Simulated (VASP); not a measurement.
# SnPbF4 (P4/nmm) in VASP: further runs

Runs on SnPbF4. Level: r2SCAN. Tasks: single point.

All numbers are computed with VASP 6.6.1; they aren't measurements. Logs are shortened: lines on timing, memory, paths and dates and some standing lists are left out, and cuts for length are marked.

## Step 1: The cell of the first run

The structure is tetragonal, space group P4/nmm (No. 129). The conventional cell has a = 4.285 Å, b = 4.285 Å, c = 10.630 Å, α = 90.00°, β = 90.00°, γ = 90.00°. Sn (site symmetry 4mm) has 5 F at 2.09 to 2.24 Å within 2.8 Å. Pb (site symmetry 4mm) has 13 F at 2.50 to 3.08 Å within 3.3 Å. Within 2.8 Å of F (site symmetry 4mm) lie 1 Sn at 2.09 Å and 8 F at 2.57 to 2.79 Å. Within 3.3 Å of F (site symmetry -4m2) lie 4 Pb at 2.50 Å and 10 F at 2.79 to 3.21 Å. Within 3.0 Å of F (site symmetry 2mm) lie 2 Sn at 2.24 Å and 2 F at 2.57 Å and 2 Pb at 2.87 Å.

## Step 2: Single point, r2SCAN

POSCAR reads:

```
SnPbF4
1.0
    4.2854857516      0.0000000000      0.0000000000
    0.0000000000      4.2854857516      0.0000000000
    0.0000000000      0.0000000000     10.6302288214
Sn Pb F
2 2 8
Direct
    0.0000000000      0.5000000000      0.1357149382
    0.5000000000      0.0000000000      0.8642850618
    0.0000000000      0.5000000000      0.6220063875
    0.5000000000      0.0000000000      0.3779936125
    0.0000000000      0.5000000000      0.3319867721
    0.5000000000      0.0000000000      0.6680132279
    0.5000000000      0.5000000000      0.5000000000
    0.0000000000      0.0000000000      0.5000000000
    0.0000000000      0.0000000000      0.1983743892
    0.5000000000      0.5000000000      0.1983743892
    0.5000000000      0.5000000000      0.8016256108
    0.0000000000      0.0000000000      0.8016256108
```

INCAR.step1 reads:

```
SYSTEM = SnPbF4
ALGO     = Normal         ! electronic algorithm
EDIFF    = 1E-4           ! SCF threshold, eV
ENCUT    = 520            ! plane-wave cutoff, eV
GGA      = PE             ! functional
ISMEAR   = 0              ! smearing method
LASPH    = .True.         ! aspherical terms in the spheres
LCHARG   = .False.        ! write CHGCAR
LREAL    = .False.        ! projectors in reciprocal space
LWAVE    = .True.         ! write WAVECAR
NBANDS   = 68             ! bands
NELM     = 100            ! most SCF steps
PREC     = Accurate       ! precision mode
SIGMA    = 0.1            ! smearing width, eV
```

INCAR.step2 reads:

```
SYSTEM = SnPbF4
ALGO     = Normal         ! electronic algorithm
EDIFF    = 1E-6           ! SCF threshold, eV
ENCUT    = 520            ! plane-wave cutoff, eV
ISIF     = 2              ! what is computed and relaxed
ISMEAR   = 0              ! smearing method
ISTART   = 1            
LASPH    = .True.         ! aspherical terms in the spheres
LCHARG   = .True.         ! write CHGCAR
LELF     = .True.         ! ELF
LMIXTAU  = .True.       
LREAL    = .False.        ! projectors in reciprocal space
LVHAR    = .True.       
LWAVE    = .False.        ! write WAVECAR
METAGGA  = R2SCAN         ! meta-GGA
NBANDS   = 68             ! bands
NELM     = 100            ! most SCF steps
PREC     = Accurate       ! precision mode
SIGMA    = 0.1            ! smearing width, eV
```

KPOINTS reads:

```
k-points
0
Gamma
  4 4 2
  0 0 0
```

Potentials or basis: VASP PAW PBE potentials, release 64 (Sn_d, Pb_d, F).

Started as:

```console
$ cat potpaw_PBE.64/Sn_d/POTCAR potpaw_PBE.64/Pb_d/POTCAR potpaw_PBE.64/F/POTCAR > POTCAR
$ cp INCAR.step1 INCAR
$ mpirun -np 1 vasp_std > vasp.out
$ cp INCAR.step2 INCAR
$ mpirun -np 1 vasp_std > vasp.out
```

OUTCAR:

```text
SYSTEM = SnPbF4
   EDIFF = 1E-6
   ENCUT = 520
   ISIF = 2
   ISMEAR = 0
   ISTART = 1
   LASPH = .True.
   LREAL = .False.
   METAGGA = R2SCAN
   NELM = 100
   PREC = Accurate

 ion  position               nearest neighbor table
   1  0.000  0.500  0.136-   5 2.09   9 2.24  10 2.24   9 2.24  10 2.24
   2  0.500  0.000  0.864-   6 2.09  11 2.24  12 2.24  11 2.24  12 2.24
   3  0.000  0.500  0.622-   7 2.50   8 2.50   8 2.50   7 2.50  11 2.87  12 2.87  12 2.87  11 2.87
                             4 3.99   4 3.99   4 3.99   4 3.99
   4  0.500  0.000  0.378-   7 2.50   8 2.50   7 2.50   8 2.50   9 2.87  10 2.87  10 2.87   9 2.87
                             3 3.99   3 3.99   3 3.99   3 3.99
   5  0.000  0.500  0.332-   1 2.09
   6  0.500  0.000  0.668-   2 2.09
   7  0.500  0.500  0.500-   3 2.50   4 2.50   4 2.50   3 2.50
   8  0.000  0.000  0.500-   3 2.50   4 2.50   3 2.50   4 2.50
   9  0.000  0.000  0.198-   1 2.24   1 2.24   4 2.87   4 2.87
  10  0.500  0.500  0.198-   1 2.24   1 2.24   4 2.87   4 2.87
  11  0.500  0.500  0.802-   2 2.24   2 2.24   3 2.87   3 2.87
  12  0.000  0.000  0.802-   2 2.24   2 2.24   3 2.87   3 2.87

  LATTYP: Found a simple tetragonal cell.
 ALAT       =     4.2854857516
 C/A-ratio  =     2.4805189977

  Lattice vectors:

 A1 = (   4.2854857516,   0.0000000000,   0.0000000000)
 A2 = (   0.0000000000,   4.2854857516,   0.0000000000)
 A3 = (   0.0000000000,   0.0000000000,  10.6302288214)

Analysis of symmetry for initial positions (statically):
=====================================================================
 Subroutine PRICEL returns:
 Original cell was already a primitive cell.

 Routine SETGRP: Setting up the symmetry group for a
 simple tetragonal supercell.

 Subroutine GETGRP returns: Found 16 space group operations
 (whereof  8 operations were pure point group operations)
 out of a pool of 16 trial point group operations.

The static configuration has the point symmetry D_2d.
 The point group associated with its full space group is D_4h.

Analysis of symmetry for dynamics (positions and initial velocities):
=====================================================================
 Subroutine PRICEL returns:
 Original cell was already a primitive cell.

 Routine SETGRP: Setting up the symmetry group for a
 simple tetragonal supercell.

 Subroutine GETGRP returns: Found 16 space group operations
[... 121 lines left out ...]
   PSTRESS=    0.0 pullay stress
   NELECT =     112.0000    total number of electrons
   NUPDOWN=      -1.0000    fix difference up-down
   EMIN   =  10.00;   EMAX   =-10.00  energy-range for DOS
   EFERMI =   0.00;   METHOD = LEGACY
   ISMEAR =     0;   SIGMA  =   0.10  broadening in eV -4-tet -1-fermi 0-gaus
   EFERMI_NEDOS =   21; number of points for ismear=-14 and -15
   IALGO  =     38    algorithm
   IMIX   =      4    mixing-type and parameters
     AMIX     =   0.40;   BMIX     =  1.00
     AMIX_MAG =   1.60;   BMIX_MAG =  1.00
  volume/ion in A,a.u.               =      16.27       109.79
  Fermi-wavevector in a.u.,A,eV,Ry     =   1.360296  2.570586 25.176273  1.850404
  Thomas-Fermi vector in A             =   2.486970
   LORBIT       =      0    0 simple, 1 ext, 2 COOP (PROOUT), +10 PAW based schemes
   METAGGA = R2SCAN    functional components
   LHFCALC =     F    Hartree Fock is set to
   AEXX    =    0.0000 exact exchange contribution
   IVDW    =     0    specifies the selected vdW correction
   LEPSILON=     F    determine dielectric tensor
   LRPA    =     F    only Hartree local field effects (RPA)
 non-spin polarized calculation
 Gauss-broadening in eV      SIGMA  =   0.10
  energy-cutoff  :      520.00
  volume of cell :      195.23
 maximum number of plane-waves:      5280
 NGX is ok and might be reduce to    32
   NGX = 15   NGY = 15   NGZ = 39

 number of electron     111.9999925 magnetization

 Free energy of the ion-electron system (eV)
  ---------------------------------------------------
  ext. energy  EPLUGINS =         0.00000000
  ---------------------------------------------------
  free energy    TOTEN  =      -216.61401016 eV

  energy without entropy =     -216.61401016  energy(sigma->0) =     -216.61401016

 E-fermi :   3.5781     XC(G=0): -10.3213

 val. band max:        3.0453442168   @ k =   0.2500   0.2500   0.5000
 cond. band min:       6.8853864323   @ k =   0.5000   0.5000   0.0000
 fundamental gap:      3.8400422155
 Fermi energy:         3.5780878914

 k-point     1 :       0.0000    0.0000    0.0000
  band No.  band energies     occupation
      1     -21.1573      2.00000
      2     -21.1154      2.00000
      3     -20.8750      2.00000
      4     -20.8691      2.00000
      5     -20.8207      2.00000
      6     -20.5015      2.00000
[... 841 lines left out ...]
     67      10.4829      0.00000
     68      10.4829      0.00000

------------------------ aborting loop because EDIFF is reached ----------------------------------------

  FORCE on cell =-STRESS in cart. coord.  units (eV):
  Direction    XX          YY          ZZ          XY          YZ          ZX
  --------------------------------------------------------------------------------------
  -------------------------------------------------------------------------------------
  Total        0.2553279      0.2553279      0.3261938      0.0000000      0.0000000     -0.0000000
  in kB        2.0953960      2.0953960      2.6769703      0.0000000      0.0000000     -0.0000000
  external PRESSURE =       2.2892541 kB  Pullay stress =       0.0000000 kB

 VOLUME and BASIS-vectors are now :
 -----------------------------------------------------------------------------
  energy-cutoff  :      520.00
  volume of cell :      195.23
      direct lattice vectors                 reciprocal lattice vectors
     4.285485752  0.000000000  0.000000000     0.233345776  0.000000000  0.000000000
     0.000000000  4.285485752  0.000000000     0.000000000  0.233345776  0.000000000
     0.000000000  0.000000000 10.630228821     0.000000000  0.000000000  0.094071352

 POSITION                                       TOTAL-FORCE (eV/Angst)
 -----------------------------------------------------------------------------------
      0.00000      2.14274      1.44268         0.000000      0.000000     -0.199698
      2.14274      0.00000      9.18755        -0.000000      0.000000      0.199698
      0.00000      2.14274      6.61207         0.000000      0.000000      0.012684
      2.14274      0.00000      4.01816         0.000000      0.000000     -0.012684
      0.00000      2.14274      3.52910         0.000000     -0.000000      0.092942
      2.14274      0.00000      7.10113        -0.000000      0.000000     -0.092942
      2.14274      2.14274      5.31511         0.000000     -0.000000     -0.000000
      0.00000      0.00000      5.31511        -0.000000      0.000000     -0.000000
      0.00000      0.00000      2.10877         0.000000     -0.000000      0.037553
      2.14274      2.14274      2.10877        -0.000000      0.000000      0.037553
      2.14274      2.14274      8.52146         0.000000      0.000000     -0.037553
      0.00000      0.00000      8.52146         0.000000     -0.000000     -0.037553
 -----------------------------------------------------------------------------------
    total drift:                                0.000000      0.000000      0.000000

  FREE ENERGIE OF THE ION-ELECTRON SYSTEM (eV)
  ---------------------------------------------------
  free  energy   TOTEN  =      -216.6140101622 eV

  energy  without entropy=     -216.6140101622  energy(sigma->0) =     -216.61401016
```

OUTCAR.step1:

```text
SYSTEM = SnPbF4
   EDIFF = 1E-4
   ENCUT = 520
   GGA = PE
   ISMEAR = 0
[... 1103 lines left out ...]
      0.00000      0.00000      2.10877         0.000000      0.000000     -0.015443
      2.14274      2.14274      2.10877         0.000000     -0.000000     -0.015443
      2.14274      2.14274      8.52146         0.000000     -0.000000      0.015443
      0.00000      0.00000      8.52146        -0.000000      0.000000      0.015443
 -----------------------------------------------------------------------------------
    total drift:                                0.000000      0.000000      0.000000

  FREE ENERGIE OF THE ION-ELECTRON SYSTEM (eV)
  ---------------------------------------------------
  free  energy   TOTEN  =       -56.7310941266 eV

  energy  without entropy=      -56.7310941266  energy(sigma->0) =      -56.73109413
```

OSZICAR.step1:

```text
N       E                     dE             d eps       ncg     rms          rms(c)
DAV:   1     0.185514822154E+04    0.18551E+04   -0.52702E+04  1724   0.221E+03
DAV:   2     0.319088224044E+03   -0.15361E+04   -0.14639E+04  1808   0.681E+02
DAV:   3    -0.328940679209E+02   -0.35198E+03   -0.33579E+03  1856   0.297E+02
DAV:   4    -0.626243149327E+02   -0.29730E+02   -0.29249E+02  1896   0.920E+01
DAV:   5    -0.637888664785E+02   -0.11646E+01   -0.11608E+01  2028   0.199E+01    0.155E+01
DAV:   6    -0.567700593529E+02    0.70188E+01   -0.25712E+01  2420   0.292E+01    0.559E+00
DAV:   7    -0.567880317042E+02   -0.17972E-01   -0.20761E+00  1768   0.594E+00    0.328E+00
DAV:   8    -0.567305991973E+02    0.57433E-01   -0.27296E-01  2060   0.328E+00    0.827E-01
DAV:   9    -0.567285137238E+02    0.20855E-02   -0.45736E-02  2280   0.155E+00    0.230E-01
DAV:  10    -0.567305277986E+02   -0.20141E-02   -0.86645E-03  1980   0.501E-01    0.123E-01
DAV:  11    -0.567310706756E+02   -0.54288E-03   -0.82250E-04  1628   0.175E-01    0.273E-02
DAV:  12    -0.567310941266E+02   -0.23451E-04   -0.90185E-05  1140   0.654E-02
   1 F= -.56731094E+02 E0= -.56731094E+02  d E =-.206774E-12
```

It took 13 min on 1 thread of Oxide Virtual Turin-like, shared host; peak memory 0.35 GiB.

What came out:

- Free energy: -216.6140 eV
- Pressure: 0.2 GPa
- Largest force: 0.200 eV/Å
- Band gap on the k mesh: 3.84 eV, indirect (least direct gap 3.88 eV)

Forces on the atoms (eV/Å):
```
Sn   0.000  0.000 -0.200
Sn   0.000  0.000  0.200
Pb   0.000  0.000  0.013
Pb   0.000  0.000 -0.013
F    0.000  0.000  0.093
F    0.000  0.000 -0.093
F    0.000  0.000  0.000
F    0.000  0.000  0.000
F    0.000  0.000  0.038
F    0.000  0.000  0.038
F    0.000  0.000 -0.038
F    0.000  0.000 -0.038
```

Caveat: the PAW data sets were made with another functional, which shifts forces and pressure a little; spin-orbit coupling is left out, which moves the levels of the heavy elements.

## Step 3: Single point, r2SCAN

This run uses another cell than the first one, of 17.63 Å³/atom, 1.084 times its volume.

POSCAR reads:

```
SnPbF4
1.0
    4.3684710000      0.0000000000      0.0000000000
    0.0000000000      4.3684710000      0.0000000000
    0.0000000000      0.0000000000     11.0853740000
Sn Pb F
2 2 8
Direct
    0.0000000000      0.5000000000      0.1428440000
    0.5000000000      0.0000000000      0.8571560000
    0.0000000000      0.5000000000      0.6189180000
    0.5000000000      0.0000000000      0.3810820000
    0.0000000000      0.5000000000      0.3342430000
    0.5000000000      0.0000000000      0.6657570000
    0.5000000000      0.5000000000      0.5000000000
    0.0000000000      0.0000000000      0.5000000000
    0.0000000000      0.0000000000      0.2014000000
    0.5000000000      0.5000000000      0.2014000000
    0.5000000000      0.5000000000      0.7986000000
    0.0000000000      0.0000000000      0.7986000000
```

INCAR.step1 reads:

```
SYSTEM = SnPbF4
PREC = Accurate
ENCUT = 520
ISMEAR = 0
SIGMA = 0.1
LREAL = .False.
LASPH = .True.
NELM = 80
NBANDS = 68
GGA = PE
ALGO = Normal
EDIFF = 1E-4
LWAVE = .True.
LCHARG = .False.
```

INCAR.step2 reads:

```
SYSTEM = SnPbF4
PREC = Accurate
ENCUT = 520
EDIFF = 1E-7
ISMEAR = 0
SIGMA = 0.1
LREAL = .False.
LASPH = .True.
NELM = 80
ALGO = Normal
ISIF = 2
LWAVE = .False.
LCHARG = .True.
METAGGA = R2SCAN
LMIXTAU = .True.
LELF = .True.
LVHAR = .True.
NBANDS = 68
ISTART = 1
```

KPOINTS reads:

```
Automatic mesh
0
Gamma
  4 4 2
  0 0 0
```

Potentials or basis: VASP PAW PBE potentials, release 64 (Sn_d, Pb_d, F).

Started as:

```console
$ cat potpaw_PBE.64/Sn_d/POTCAR potpaw_PBE.64/Pb_d/POTCAR potpaw_PBE.64/F/POTCAR > POTCAR
$ cp INCAR.step1 INCAR
$ mpirun -np 1 vasp_std > vasp.out
$ cp INCAR.step2 INCAR
$ mpirun -np 1 vasp_std > vasp.out
```

Wall time 21 min (1 thread of Oxide Virtual Turin-like, shared host); peak memory 0.37 GiB.

The run converged. Its results:

| Item | Value |
| --- | --- |
| Free energy | -216.4852 eV |
| Pressure | -3.6 GPa |
| Largest force | 0.410 eV/Å |
| Band gap on the k mesh | 3.69 eV, indirect (least direct gap 3.88 eV) |

Forces on the atoms (eV/Å):
```
Sn   0.000  0.000  0.410
Sn   0.000  0.000 -0.410
Pb   0.000  0.000 -0.094
Pb   0.000  0.000  0.094
F    0.000  0.000 -0.242
F    0.000  0.000  0.242
F    0.000  0.000  0.000
F    0.000  0.000  0.000
F    0.000  0.000  0.075
F    0.000  0.000  0.075
F    0.000  0.000 -0.075
F    0.000  0.000 -0.075
```

Levels at points of the mesh, in eV from the valence-band top:
```csv
k point,band 53,band 54,band 55,band 56,band 57,band 58,band 59,band 60
"(0.00, 0.00, 0.00)",-2.51,-2.21,-1.21,-0.64,3.73,4.42,4.97,6.11
"(0.50, 0.00, 0.00)",-2.20,-2.20,-0.48,-0.48,4.03,4.03,4.87,4.87
"(0.50, 0.50, 0.00)",-2.21,-2.21,0.00,0.00,3.88,3.88,4.72,4.72
"(0.00, 0.00, 0.50)",-2.51,-2.27,-1.37,-0.45,3.69,4.24,5.41,6.08
"(0.50, 0.00, 0.50)",-2.20,-2.20,-0.48,-0.48,4.31,4.31,4.56,4.56
"(0.50, 0.50, 0.50)",-2.23,-2.23,0.00,0.00,4.11,4.11,4.24,4.24
```

Caveat: the PAW data sets were made with another functional, which shifts forces and pressure a little; spin-orbit coupling is left out, which moves the levels of the heavy elements. r2SCAN opens gaps a little over a GGA but as a rule still falls short of measured ones.
